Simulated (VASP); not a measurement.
# AgBr: the band gap up a ladder of functionals

Wanted: bands and gap of AgBr from one functional after another. The levels: LDA, PBE, TB-mBJ, HSE06, HSE03, B3LYP, PBE-EpsX, PBE + SOC, HSE06 + SOC and TB-mBJ + SOC. LASPH is on for some levels and off for others; the table marks which. The start is a cell from a database of measured crystal structures.

Main program and level: VASP 6.6.1; LDA; plane waves and PAW (Ag, Br), in the first sound run; inputs show where later runs differ.

The database entry behind the starting cell differs from later determinations by our own check (about 0.6 % short of the room-temperature cell), so it need not match the best structure at ambient conditions.

## Step 1: Set-up

Symmetry: Fm-3m, No. 225, cubic system. The conventional cell has a = 5.740 Å, b = 5.740 Å, c = 5.740 Å, α = 90.00°, β = 90.00°, γ = 90.00°. Ag has 6 Br at 2.87 Å nearest. Nearest to Br lie 6 Ag at 2.87 Å. Farther neighbours and most contacts between anions are not listed.

## Step 2: Bands with LDA, k 4×4×4

The mesh alone shows little of the dispersion and can miss band extrema, so KPOINTS_OPT adds a path through the symmetry points after the self-consistent cycle. LDA, the lowest rung, knows the local density alone.

Input file INCAR:

```
SYSTEM = AgBr
PREC = Accurate
ENCUT = 400
EDIFF = 1E-06
NELM = 100
ISMEAR = 0
SIGMA = 0.02
LREAL = .FALSE.
ALGO = Normal
GGA = CA
NBANDS = 21
LORBIT = 11
LWAVE = .FALSE.
LCHARG = .FALSE.
KPAR = 4
```

Input file POSCAR:

```
AgBr
1.0
    0.0000000000      2.8701500000      2.8701500000
    2.8701500000      0.0000000000      2.8701500000
    2.8701500000      2.8701500000      0.0000000000
Ag Br
1 1
Direct
    0.0000000000      0.0000000000      0.0000000000
    0.5000000000      0.5000000000      0.5000000000
```

Input file KPOINTS:

```
Automatic mesh
0
Gamma
4 4 4
0 0 0
```

Input file KPOINTS_OPT:

```
Line mode
16
Line-mode
Reciprocal
  0.00000000   0.00000000   0.00000000 GAMMA
  0.50000000   0.00000000   0.50000000 X

  0.50000000   0.00000000   0.50000000 X
  0.50000000   0.25000000   0.75000000 W

  0.50000000   0.25000000   0.75000000 W
  0.37500000   0.37500000   0.75000000 K

  0.37500000   0.37500000   0.75000000 K
  0.00000000   0.00000000   0.00000000 GAMMA

  0.00000000   0.00000000   0.00000000 GAMMA
  0.50000000   0.50000000   0.50000000 L

  0.50000000   0.50000000   0.50000000 L
  0.62500000   0.25000000   0.62500000 U

  0.62500000   0.25000000   0.62500000 U
  0.50000000   0.25000000   0.75000000 W

  0.50000000   0.25000000   0.75000000 W
  0.50000000   0.50000000   0.50000000 L

  0.50000000   0.50000000   0.50000000 L
  0.37500000   0.37500000   0.75000000 K

  0.62500000   0.25000000   0.62500000 U
  0.50000000   0.00000000   0.50000000 X
```

PAW data sets: Ag and Br (PBE family, release 64).

Started as:

```
$ mpirun -np 4 vasp_std
```

Numbers of over 12 decimals in the logs are rounded to 6 here.

Log:

```text
[banner, memory and clock lines left out]
running    4 mpi-ranks, on    1 nodes
 distrk:  each k-point on    1 cores,    4 groups
 distr:  one band on    1 cores,    1 groups

 POSCAR found type information on POSCAR AgBr
 POSCAR found :  2 types and       2 ions
|                                                                             |
|               ----> ADVICE to this user running VASP <----                  |
|                                                                             |
|     You enforced a specific xc type in the INCAR file but a different       |
|     [... a line on the potential file left out ...]
|     I HOPE YOU KNOW WHAT YOU ARE DOING!                                     |
|                                                                             |

 LDA part: xc-table for (Slater(with rela. corr.)+CA(PZ))
 , standard interpolation
 POSCAR, INCAR and KPOINTS ok, starting setup
 FFT: planning ... GRIDC
 FFT: planning ... GRID_SOFT
 FFT: planning ... GRID
 WAVECAR not read
 entering main loop
       N       E                     dE             d eps       ncg     rms          rms(c)
DAV:   1     0.885522480759E+02    0.88552E+02   -0.69706E+03   344   0.611E+02
DAV:   2    -0.316232285797E+01   -0.91715E+02   -0.84831E+02   391   0.165E+02
DAV:   3    -0.654017144695E+01   -0.33778E+01   -0.33546E+01   396   0.323E+01
DAV:   4    -0.655746741813E+01   -0.17296E-01   -0.17295E-01   366   0.256E+00
DAV:   5    -0.655763525889E+01   -0.16784E-03   -0.16784E-03   414   0.247E-01    0.638E+00
DAV:   6    -0.638863165721E+01    0.16900E+00   -0.24821E-01   366   0.636E+00    0.406E+00
DAV:   7    -0.638508465361E+01    0.35470E-02   -0.32722E-02   366   0.911E-01    0.184E+00
DAV:   8    -0.638357905623E+01    0.15056E-02   -0.23321E-03   376   0.353E-01    0.280E-01
DAV:   9    -0.638349479968E+01    0.84257E-04   -0.11791E-04   376   0.132E-01    0.303E-02
DAV:  10    -0.638349643867E+01   -0.16390E-05   -0.10389E-05   371   0.273E-02    0.148E-02
DAV:  11    -0.638349748135E+01   -0.10427E-05   -0.20089E-06   383   0.789E-03    0.529E-03
DAV:  12    -0.638349735608E+01    0.12527E-06   -0.12566E-07   193   0.245E-03
   1 F= -.63834974E+01 E0= -.63834974E+01  d E =-.456390E-11
 Start KPOINTS_OPT (optional k-point list driver)
k-point batch [1-8\160]
       N       E                     dE             ncg
DAV:   1     0.651422720622E+03   -0.11477E+03      336
DAV:   2    -0.654987328150E+02   -0.71692E+03      386
DAV:   3    -0.946069582242E+02   -0.29108E+02      371
DAV:   4    -0.947528653722E+02   -0.14591E+00      406
DAV:   5    -0.947544651477E+02   -0.15998E-02      396
DAV:   6    -0.947544932399E+02   -0.28092E-04      396
DAV:   7    -0.947544937626E+02   -0.52268E-06      308
[...]
k-point batch [153-160\160]
       N       E                     dE             ncg
DAV:   1     0.601778934534E+03   -0.38806E+04      352
DAV:   2    -0.990167793495E+02   -0.70080E+03      381
DAV:   3    -0.124587539267E+03   -0.25571E+02      402
DAV:   4    -0.124729859143E+03   -0.14232E+00      401
DAV:   5    -0.124731480698E+03   -0.16216E-02      436
DAV:   6    -0.124731509493E+03   -0.28795E-04      414
DAV:   7    -0.124731510049E+03   -0.55671E-06      389
```

It took 19 s on 4 MPI ranks of AMD EPYC 7R43, shared host; peak memory 0.49 GiB; 74 s of CPU time.

Lines that name or quote the potential files are left out of all logs, and their timing lines are given in words.

OUTCAR, selected parts (step 2):

```text
ion  position               nearest neighbor table
   1  0.000  0.000  0.000-   2 2.87   2 2.87   2 2.87   2 2.87   2 2.87   2 2.87
   2  0.500  0.500  0.500-   1 2.87   1 2.87   1 2.87   1 2.87   1 2.87   1 2.87

  LATTYP: Found a face centered cubic cell.
 ALAT       =     5.7403000000

 Subroutine GETGRP returns: Found 48 space group operations
 (whereof 48 operations were pure point group operations)

The static configuration has the point symmetry O_h .

 Found      8 irreducible k-points:

   k-points           NKPTS =      8   k-points in BZ     NKDIM =      8   number of bands    NBANDS=     21

   dimension x,y,z NGX =    28 NGY =   28 NGZ =   28
   dimension x,y,z NGXF=    56 NGYF=   56 NGZF=   56

   ENCUT  =  400.0 eV  29.40 Ry    5.42 a.u.   6.62  6.62  6.62*2*pi/ulx,y,z

   NELECT =      18.0000    total number of electrons

 k-points in reciprocal lattice and weights: Automatic mesh
   0.00000000  0.00000000  0.00000000       0.016
   0.25000000  0.00000000  0.00000000       0.125
   0.50000000  0.00000000  0.00000000       0.062
   0.25000000  0.25000000  0.00000000       0.094
   0.50000000  0.25000000  0.00000000       0.375
  -0.25000000  0.25000000  0.00000000       0.188
   0.50000000  0.50000000  0.00000000       0.047
  -0.25000000  0.50000000  0.25000000       0.094

 average (electrostatic) potential at core
       1 -73.7791       2 -62.0055

 E-fermi :   3.4283

 k-point     1 :       0.0000    0.0000    0.0000
  band No.  band energies     occupation
    ...
      5       0.4598      2.00000
      6       0.4598      2.00000
      7       1.4075      2.00000
      8       1.4075      2.00000
      9       1.4075      2.00000
     10       3.7268      0.00000
     11      13.1533      0.00000
     12      13.1533      0.00000
     13      13.1533      0.00000
     14      14.1926      0.00000
    ...

 k-point     2 :       0.2500    0.0000    0.0000
  band No.  band energies     occupation
    ...
      5       0.6135      2.00000
      6       0.6135      2.00000
      7       0.9518      2.00000
      8       2.5598      2.00000
      9       2.5598      2.00000
     10       5.9942      0.00000
     11      10.2897      0.00000
     12      11.3744      0.00000
     13      11.3744      0.00000
     14      14.2280      0.00000
    ...

 k-point     3 :       0.5000    0.0000    0.0000
  band No.  band energies     occupation
    ...
      5       0.7766      2.00000
      6       0.7766      2.00000
      7       1.1225      2.00000
      8       3.3399      2.00000
      9       3.3399      2.00000
     10       6.8139      0.00000
     11       9.7335      0.00000
     12       9.8911      0.00000
     13       9.8911      0.00000
     14      15.3330      0.00000
    ...

  Total       -1.1668231     -1.1668231     -1.1668231     -0.0000000     -0.0000000      0.0000000
  in kB      -39.5340968    -39.5340968    -39.5340968     -0.0000000     -0.0000000      0.0000000
  external PRESSURE =     -39.5340968 kB  Pullay stress =       0.0000000 kB

  energy-cutoff  :      400.00
  volume of cell :       47.29
      direct lattice vectors                 reciprocal lattice vectors
     0.000000000  2.870150000  2.870150000    -0.174206923  0.174206923  0.174206923
     2.870150000  0.000000000  2.870150000     0.174206923 -0.174206923  0.174206923
     2.870150000  2.870150000  0.000000000     0.174206923  0.174206923 -0.174206923

 POSITION                                       TOTAL-FORCE (eV/Angst)
 -----------------------------------------------------------------------------------
      0.00000      0.00000      0.00000         0.000000      0.000000      0.000000
      2.87015      2.87015      2.87015        -0.000000     -0.000000     -0.000000
 -----------------------------------------------------------------------------------
    total drift:                                0.000000      0.000000      0.000000

  FREE ENERGIE OF THE ION-ELECTRON SYSTEM (eV)
  ---------------------------------------------------
  free  energy   TOTEN  =        -6.3834973561 eV

  energy  without entropy=       -6.3834973561  energy(sigma->0) =       -6.38349736

 total charge
# of ion       s       p       d       tot
------------------------------------------
    1        0.231   0.157   9.338   9.726
    2        1.607   3.154   0.027   4.788
--------------------------------------------------
tot          1.838   3.311   9.365  14.514

[... 3 further parts left out ...]
```

Spin-orbit coupling is off here; it would split degenerate levels. The PAW data sets were made with PBE, though LDA sets exist; this is a small mismatch. At this level the cell is under a tension of 4.0 GPa, so at these settings it is away from equilibrium.

Numbers from this step:

- SCF cycles: 12
- electrons: 18
- bands: 21
- irreducible k-points: 8
- symmetry operations: 48
- free energy (TOTEN): -6.383 eV
- Fermi energy: 3.428 eV
- pressure: -3.953 GPa
- metallic: no
- least gap on mesh and path: 0.3869 eV
- least direct gap on mesh and path: 2.319 eV
- valence top at k: 0.5, 0, 0
- conduction bottom at k: 0, 0, 0
- least direct gap at k: 0, 0, 0

Electronic bands along the path, in eV, zero at the valence-band top; v1 is the highest filled band, c1 the lowest empty one:

| point | v4 | v3 | v2 | v1 | c1 | c2 | c3 | c4 |
| --- | --- | --- | --- | --- | --- | --- | --- | --- |
| Γ | -2.88 | -1.93 | -1.93 | -1.93 | 0.39 | 9.81 | 9.81 | 9.81 |
| 0.47 of the way | -2.81 | -1.87 | -1.87 | -1.74 | 3.06 | 6.51 | 7.77 | 9.24 |
| X | -2.71 | -2.46 | -2.46 | -2.36 | 1.33 | 6.90 | 8.84 | 10.78 |
| 0.47 of the way | -2.46 | -2.46 | -2.40 | -1.88 | 2.12 | 6.97 | 8.42 | 9.06 |
| W | -2.45 | -2.35 | -2.35 | -1.61 | 3.60 | 6.89 | 7.49 | 7.49 |
| 0.47 of the way | -2.49 | -2.30 | -2.19 | -1.47 | 3.21 | 6.75 | 7.84 | 7.93 |
| K | -2.51 | -2.28 | -2.10 | -1.24 | 2.73 | 6.64 | 8.03 | 8.97 |
| 0.47 of the way | -2.62 | -2.13 | -1.83 | -0.15 | 3.83 | 5.98 | 7.23 | 7.47 |
| Γ | -2.88 | -1.93 | -1.93 | -1.93 | 0.39 | 9.81 | 9.81 | 9.81 |
| 0.47 of the way | -2.74 | -2.40 | -0.87 | -0.87 | 2.49 | 7.10 | 8.21 | 8.21 |
| L | -2.56 | -2.22 | 0.00 | 0.00 | 3.47 | 6.39 | 6.55 | 6.55 |
| 0.47 of the way | -2.55 | -2.25 | -0.96 | -0.38 | 4.19 | 5.03 | 7.30 | 7.73 |
| U | -2.51 | -2.28 | -2.10 | -1.24 | 2.73 | 6.64 | 8.03 | 8.97 |
| 0.53 of the way | -2.49 | -2.30 | -2.19 | -1.47 | 3.21 | 6.75 | 7.84 | 7.93 |
| W | -2.45 | -2.35 | -2.35 | -1.61 | 3.60 | 6.89 | 7.49 | 7.49 |
| 0.47 of the way | -2.55 | -2.27 | -1.35 | -0.72 | 4.20 | 5.16 | 7.72 | 7.72 |
| L | -2.56 | -2.22 | 0.00 | 0.00 | 3.47 | 6.39 | 6.55 | 6.55 |
| 0.47 of the way | -2.55 | -2.25 | -0.96 | -0.38 | 4.19 | 5.03 | 7.30 | 7.73 |
| K | -2.51 | -2.28 | -2.10 | -1.24 | 2.73 | 6.64 | 8.03 | 8.97 |
| jump to U | -2.51 | -2.28 | -2.10 | -1.24 | 2.73 | 6.64 | 8.03 | 8.97 |
| 0.53 of the way | -2.47 | -2.41 | -2.21 | -2.09 | 1.72 | 6.90 | 8.62 | 10.24 |
| X | -2.71 | -2.46 | -2.46 | -2.36 | 1.33 | 6.90 | 8.84 | 10.78 |

Of the projections kept (Ag, Br), the largest for each band there; the rest of the weight can lie on other orbitals:

| point | v4 | v3 | v2 | v1 | c1 | c2 | c3 | c4 |
| --- | --- | --- | --- | --- | --- | --- | --- | --- |
| Γ | Ag 0.99 | Br 0.97 | Br 0.97 | Br 0.97 | Ag 0.67 | Br 0.57 | Br 0.57 | Br 0.57 |
| X | Ag 0.99 | Ag 1.00 | Ag 1.00 | Ag 0.97 | Ag 0.87 | Ag 0.64 | Br 0.74 | Ag 0.62 |
| W | Ag 0.98 | Ag 0.85 | Ag 0.85 | Ag 0.81 | Ag 0.61 | Ag 0.73 | Br 0.68 | Br 0.68 |
| K | Ag 1.00 | Ag 0.92 | Ag 0.88 | Ag 0.62 | Ag 0.74 | Br 0.56 | Br 0.74 | Ag 0.61 |
| Γ | Ag 0.99 | Br 0.97 | Br 0.97 | Br 0.97 | Ag 0.67 | Br 0.57 | Br 0.57 | Br 0.57 |
| L | Ag 1.00 | Ag 0.93 | Ag 0.52 | Ag 0.52 | Ag 0.59 | Ag 0.54 | Ag 0.69 | Ag 0.69 |

The gap is 0.39 eV, indirect, from L to Γ.

[end of part 1 of 6]

[Lines on the potential files, build, host, timing and source positions are cut from VASP's logs without a mark.]

[Logs are printed without paths, hosts, clocks, repeated set-up lines and the standing remarks that a program may print on its own settings, such as how far it seeks lower states.]

[Hosts, paths, dates, database ids (printed as entryN), source tags and the programs' standing remarks are cut or masked in the printed files.]

[A measured line is paired with the nearest computed mode of its activity, which favours agreement.]

[In band tables of VASP the shares of atoms and orbitals are scaled to a sum of 1 inside the atoms' spheres.]
